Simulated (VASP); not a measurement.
# Sn3Bi (Pm-3m) in VASP: notebook, part 2 of 2

VASP 6.6.1.

**3. Single point, r2SCAN (25.94 Å³/atom)**

This run uses another cell than the first one, of 25.94 Å³/atom.

Input file POSCAR:

```
Sn3Bi
1.0
    4.6992885012      0.0000000000      0.0000000000
    0.0000000000      4.6992885012      0.0000000000
    0.0000000000      0.0000000000      4.6992885012
Sn Bi
3 1
Direct
    0.0000000000      0.5000000000      0.5000000000
    0.5000000000      0.0000000000      0.5000000000
    0.5000000000      0.5000000000      0.0000000000
    0.0000000000      0.0000000000      0.0000000000
```

Input file INCAR.step1:

```
PREC = Accurate ; ENCUT = 520
ISMEAR = 0 ; SIGMA = 0.1
LREAL = False ; LASPH = True
NELM = 80 ; NBANDS = 36
GGA = PE ; ALGO = Normal
EDIFF = 1E-4 ; LWAVE = True
LCHARG = False
```

Input file INCAR.step2:

```
PREC = Accurate ; ENCUT = 520
EDIFF = 1E-7 ; ISMEAR = 0
SIGMA = 0.1 ; LREAL = False
LASPH = True ; NELM = 80
ALGO = Normal ; ISIF = 2
LWAVE = False ; LCHARG = False
METAGGA = R2SCAN ; LMIXTAU = True
NBANDS = 36 ; ISTART = 1
```

Input file KPOINTS:

```
regular mesh
0
Gamma
  10 10 10
```

Potentials or basis: VASP PAW PBE potentials, release 64 (Sn_d, Bi_d).

Launch:

```
$ cat potpaw_PBE.64/Sn_d/POTCAR potpaw_PBE.64/Bi_d/POTCAR > POTCAR
$ cp INCAR.step1 INCAR
$ mpirun -np 1 vasp_std > vasp.out
$ cp INCAR.step2 INCAR
$ mpirun -np 1 vasp_std > vasp.out
```

OUTCAR:

```text
PREC = Accurate
   ENCUT = 520
   EDIFF = 1E-7
   ISMEAR = 0
   LREAL = False
   LASPH = True
   NELM = 80
   ISIF = 2
   METAGGA = R2SCAN
   ISTART = 1

 ion  position               nearest neighbor table
   1  0.000  0.500  0.500-   2 3.32   3 3.32   4 3.32   3 3.32   4 3.32   2 3.32   4 3.32   4 3.32
                             2 3.32   3 3.32   3 3.32   2 3.32
   2  0.500  0.000  0.500-   1 3.32   3 3.32   4 3.32   3 3.32   4 3.32   1 3.32   3 3.32   3 3.32
                             1 3.32   4 3.32   4 3.32   1 3.32
[... 1142 lines left out ...]
  --------------------------------------------------------------------------------------
  -------------------------------------------------------------------------------------
  Total        3.9707662      3.9707662      3.9707662     -0.0000000      0.0000000     -0.0000000
  in kB       61.3039664     61.3039664     61.3039664     -0.0000000      0.0000000     -0.0000000
  external PRESSURE =      61.3039664 kB  Pullay stress =       0.0000000 kB

 VOLUME and BASIS-vectors are now :
 -----------------------------------------------------------------------------
  energy-cutoff  :      520.00
  volume of cell :      103.78
      direct lattice vectors                 reciprocal lattice vectors
     4.699288501  0.000000000  0.000000000     0.212798171  0.000000000  0.000000000
     0.000000000  4.699288501  0.000000000     0.000000000  0.212798171  0.000000000
     0.000000000  0.000000000  4.699288501     0.000000000  0.000000000  0.212798171

 POSITION                                       TOTAL-FORCE (eV/Angst)
 -----------------------------------------------------------------------------------
      0.00000      2.34964      2.34964         0.000000      0.000000      0.000000
      2.34964      0.00000      2.34964         0.000000      0.000000      0.000000
      2.34964      2.34964      0.00000         0.000000      0.000000      0.000000
      0.00000      0.00000      0.00000         0.000000      0.000000      0.000000
 -----------------------------------------------------------------------------------
    total drift:                                0.000000      0.000000      0.000000

  FREE ENERGIE OF THE ION-ELECTRON SYSTEM (eV)
  ---------------------------------------------------
  free  energy   TOTEN  =      -131.5616539696 eV

  energy  without entropy=     -131.5551510101  energy(sigma->0) =     -131.55840249
```

OUTCAR.step1:

```text
PREC = Accurate
   ENCUT = 520
   ISMEAR = 0
   LREAL = False
   LASPH = True
[... 1168 lines left out ...]
      0.00000      2.34964      2.34964         0.000000      0.000000      0.000000
      2.34964      0.00000      2.34964         0.000000      0.000000      0.000000
      2.34964      2.34964      0.00000         0.000000      0.000000      0.000000
      0.00000      0.00000      0.00000         0.000000      0.000000      0.000000
 -----------------------------------------------------------------------------------
    total drift:                                0.000000      0.000000      0.000000

  FREE ENERGIE OF THE ION-ELECTRON SYSTEM (eV)
  ---------------------------------------------------
  free  energy   TOTEN  =       -14.8542303039 eV

  energy  without entropy=      -14.8467053312  energy(sigma->0) =      -14.85046782
```

OSZICAR.step1:

```text
N       E                     dE             d eps       ncg     rms          rms(c)
DAV:   1     0.597073744065E+03    0.59707E+03   -0.28657E+04  4068   0.243E+03
DAV:   2     0.645627066424E+02   -0.53251E+03   -0.52504E+03  4032   0.593E+02
DAV:   3    -0.111566046410E+02   -0.75719E+02   -0.74459E+02  4624   0.207E+02
DAV:   4    -0.147787108576E+02   -0.36221E+01   -0.35897E+01  4624   0.482E+01
DAV:   5    -0.149082393026E+02   -0.12953E+00   -0.12945E+00  5632   0.858E+00    0.253E+00
DAV:   6    -0.148682460514E+02    0.39993E-01   -0.79248E-02  5064   0.265E+00    0.137E+00
DAV:   7    -0.148547787777E+02    0.13467E-01   -0.37643E-02  4784   0.180E+00    0.234E-01
DAV:   8    -0.148542100323E+02    0.56875E-03   -0.40682E-03  4488   0.627E-01    0.342E-02
DAV:   9    -0.148542303039E+02   -0.20272E-04   -0.24942E-04  2984   0.141E-01
   1 F= -.14854230E+02 E0= -.14850468E+02  d E =-.752497E-02
```

Wall time 6.5 min (1 thread of AMD EPYC 9R45 (Zen 5), shared host); peak memory 0.3 GiB.

Results:

| Item | Value |
| --- | --- |
| Free energy | -131.5617 eV |
| Pressure | 6.1 GPa |
| Band gap on the k mesh | zero (an odd number of electrons rules out a gap without spin polarisation) |

Caveat: the cell stands under pressure; the PAW data sets were made with another functional, which shifts forces and pressure a little; spin-orbit coupling is left out, which moves the levels of the heavy elements.

**4. Single point, r2SCAN (26.80 Å³/atom)**

This run uses another cell than the first one, of 26.80 Å³/atom.

Input file POSCAR:

```
Sn3Bi
1.0
    4.7503717261      0.0000000000      0.0000000000
    0.0000000000      4.7503717261      0.0000000000
    0.0000000000      0.0000000000      4.7503717261
Sn Bi
3 1
Direct
    0.0000000000      0.5000000000      0.5000000000
    0.5000000000      0.0000000000      0.5000000000
    0.5000000000      0.5000000000      0.0000000000
    0.0000000000      0.0000000000      0.0000000000
```

Input file INCAR.step1:

```
  PREC = Accurate
  ENCUT = 520
  ISMEAR = 0
  SIGMA = 0.1
  LREAL = False
  LASPH = True
  NELM = 60
  NBANDS = 36
  GGA = PE
  ALGO = Normal
  EDIFF = 1E-4
  LWAVE = True
  LCHARG = False
```

Input file INCAR.step2:

```
  PREC = Accurate
  ENCUT = 520
  EDIFF = 1E-6
  ISMEAR = 0
  SIGMA = 0.1
  LREAL = False
  LASPH = True
  NELM = 60
  ALGO = Normal
  ISIF = 2
  LWAVE = False
  LCHARG = True
  METAGGA = R2SCAN
  LMIXTAU = True
  LELF = True
  LVHAR = True
  NBANDS = 36
  ISTART = 1
```

Input file KPOINTS:

```
Automatic mesh
0
Gamma
  10 10 10
```

Launch:

```
$ cat potpaw_PBE.64/Sn_d/POTCAR potpaw_PBE.64/Bi_d/POTCAR > POTCAR
$ cp INCAR.step1 INCAR
$ mpirun -np 1 vasp_std > vasp.out
$ cp INCAR.step2 INCAR
$ mpirun -np 1 vasp_std > vasp.out
```

Wall time 5.3 min (1 thread of AMD EPYC 9R45 (Zen 5), shared host); peak memory 0.31 GiB.

The run converged. Its results:

* Free energy: -131.6678 eV
* Pressure: 3.7 GPa
* Band gap on the k mesh: zero (an odd number of electrons rules out a gap without spin polarisation)

Levels at points of the mesh, in eV from the Fermi level:
| k point | band 26 | band 27 | band 28 | band 29 | band 30 | band 31 |
| --- | --- | --- | --- | --- | --- | --- |
| (0.00, 0.00, 0.00) | -4.56 | -4.56 | 1.34 | 1.34 | 1.34 | 1.85 |
| (0.50, 0.00, 0.00) | -2.82 | -2.18 | -2.18 | -0.84 | -0.40 | 2.70 |
| (0.50, 0.50, 0.00) | -1.28 | -1.28 | -1.27 | -0.77 | -0.24 | -0.24 |
| (0.50, 0.50, 0.50) | -5.64 | -5.64 | -5.18 | 5.07 | 5.07 | 5.07 |

Caveat: the cell stands under pressure; the PAW data sets were made with another functional, which shifts forces and pressure a little; spin-orbit coupling is left out, which moves the levels of the heavy elements.

**5. Overview**

```csv
cell,gap on the mesh (eV),pressure (GPa)
"a = 4.647 Å, 4 atoms",none,9.0
"a = 4.699 Å, 4 atoms",none,6.1
"a = 4.750 Å, 4 atoms",none,3.7
```

Alike in all rows: task single point; level r2SCAN; potentials or basis VASP PAW PBE potentials, release 64 (Sn_d, Bi_d); no spin polarisation; k mesh 10 × 10 × 10; cutoff (eV) 520; smearing gaussian 0.1 eV.

Caveats: the cell stands under pressure; the PAW data sets were made with another functional, which shifts forces and pressure a little; spin-orbit coupling is left out, which moves the levels of the heavy elements.

Absolute energies hang on the potentials; compare differences alone.
